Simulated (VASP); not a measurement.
Set up this calculation in VASP 6.6.1, as the native input.

```
Task                   : single point
Functional             : PBEsol
Potentials or basis    : VASP PAW PBE potentials, release 64 (Cr_pv, Mo_sv, S)
Cutoff                 : 350 eV
k mesh                 : 3 × 3 × 2
Occupations            : gaussian, width 0.03 eV
Spin                   : no spin polarisation
Hubbard terms          : Cr d U = 3 eV
Dq                     : 1
Further INCAR settings : LREAL = Auto; ALGO = Normal; EDIFF = 1e-05; NBANDS = 121; NELECT = 205.0
```

The structure of CrMo7S16 (a cell with a defect) lies in POSCAR:

```
CrMo7S16
1.0
    6.3379960990      0.0000000000      0.0000000000
   -3.1689980495      5.4888656308      0.0000000000
    0.0000000000      0.0000000000     12.3240000000
Cr Mo S
1 7 16
Direct
    0.1666666667      0.3333333333      0.2500000000
    0.1666666667      0.8333333333      0.2500000000
    0.6666666667      0.3333333333      0.2500000000
    0.6666666667      0.8333333333      0.2500000000
    0.3333333333      0.1666666667      0.7500000000
    0.3333333333      0.6666666667      0.7500000000
    0.8333333333      0.1666666667      0.7500000000
    0.8333333333      0.6666666667      0.7500000000
    0.1666666667      0.3333333333      0.6230000000
    0.1666666667      0.8333333333      0.6230000000
    0.6666666667      0.3333333333      0.6230000000
    0.6666666667      0.8333333333      0.6230000000
    0.3333333333      0.1666666667      0.1230000000
    0.3333333333      0.6666666667      0.1230000000
    0.8333333333      0.1666666667      0.1230000000
    0.8333333333      0.6666666667      0.1230000000
    0.1666666667      0.3333333333      0.8770000000
    0.1666666667      0.8333333333      0.8770000000
    0.6666666667      0.3333333333      0.8770000000
    0.6666666667      0.8333333333      0.8770000000
    0.3333333333      0.1666666667      0.3770000000
    0.3333333333      0.6666666667      0.3770000000
    0.8333333333      0.1666666667      0.3770000000
    0.8333333333      0.6666666667      0.3770000000
```

One way to write it, as run:

INCAR

```
SYSTEM = CrMo7S16
PREC = Accurate
ENCUT = 350
EDIFF = 1E-5
ISMEAR = 0
SIGMA = 0.03
LREAL = Auto
LASPH = .TRUE.
NELM = 120
ALGO = Normal
ISIF = 2
LWAVE = .FALSE.
LCHARG = .FALSE.
LMAXMIX = 4
LDAU = .TRUE.
LDAUTYPE = 2
LDAUL = 2 -1 -1
LDAUU = 3 0 0
LDAUJ = 0 0 0
LDAUPRINT = 1
GGA = PS
NBANDS = 121
LORBIT = 11
NELECT = 205.0
KPAR = 4
```

KPOINTS

```
Automatic mesh
0
G
  3 3 2
  0 0 0
```

Potentials or basis: VASP PAW PBE potentials, release 64 (Cr_pv, Mo_sv, S).

Run with:

```sh
$ cat potpaw_PBE.64/Cr_pv/POTCAR potpaw_PBE.64/Mo_sv/POTCAR potpaw_PBE.64/S/POTCAR > POTCAR
$ mpirun -np 4 vasp_std > vasp.out
```

Results of the run:

```
Largest force                                         : 1.040 eV/Å
Band gap on the k mesh                                : none (metal or under the smearing width)
Valence electrons inside the program's atomic spheres : Cr 10.68; Mo 12.41, 12.43; S 3.65, 3.63
```

Caveat: the k mesh is coarse (spacing up to 0.38 Å⁻¹), so the values aren't converged; the cell is charged against a uniform background, so pressure and absolute levels hang on convention; the PAW data sets were made with another functional, which shifts forces and pressure a little; the run has no spin polarisation; U without spin polarisation on a metal has little footing.

It took 3.1 min on 4 MPI ranks on Intel(R) Xeon(R) 6975P-C (Granite Rapids), with other jobs on the host, peak memory 0.42 GiB a rank.
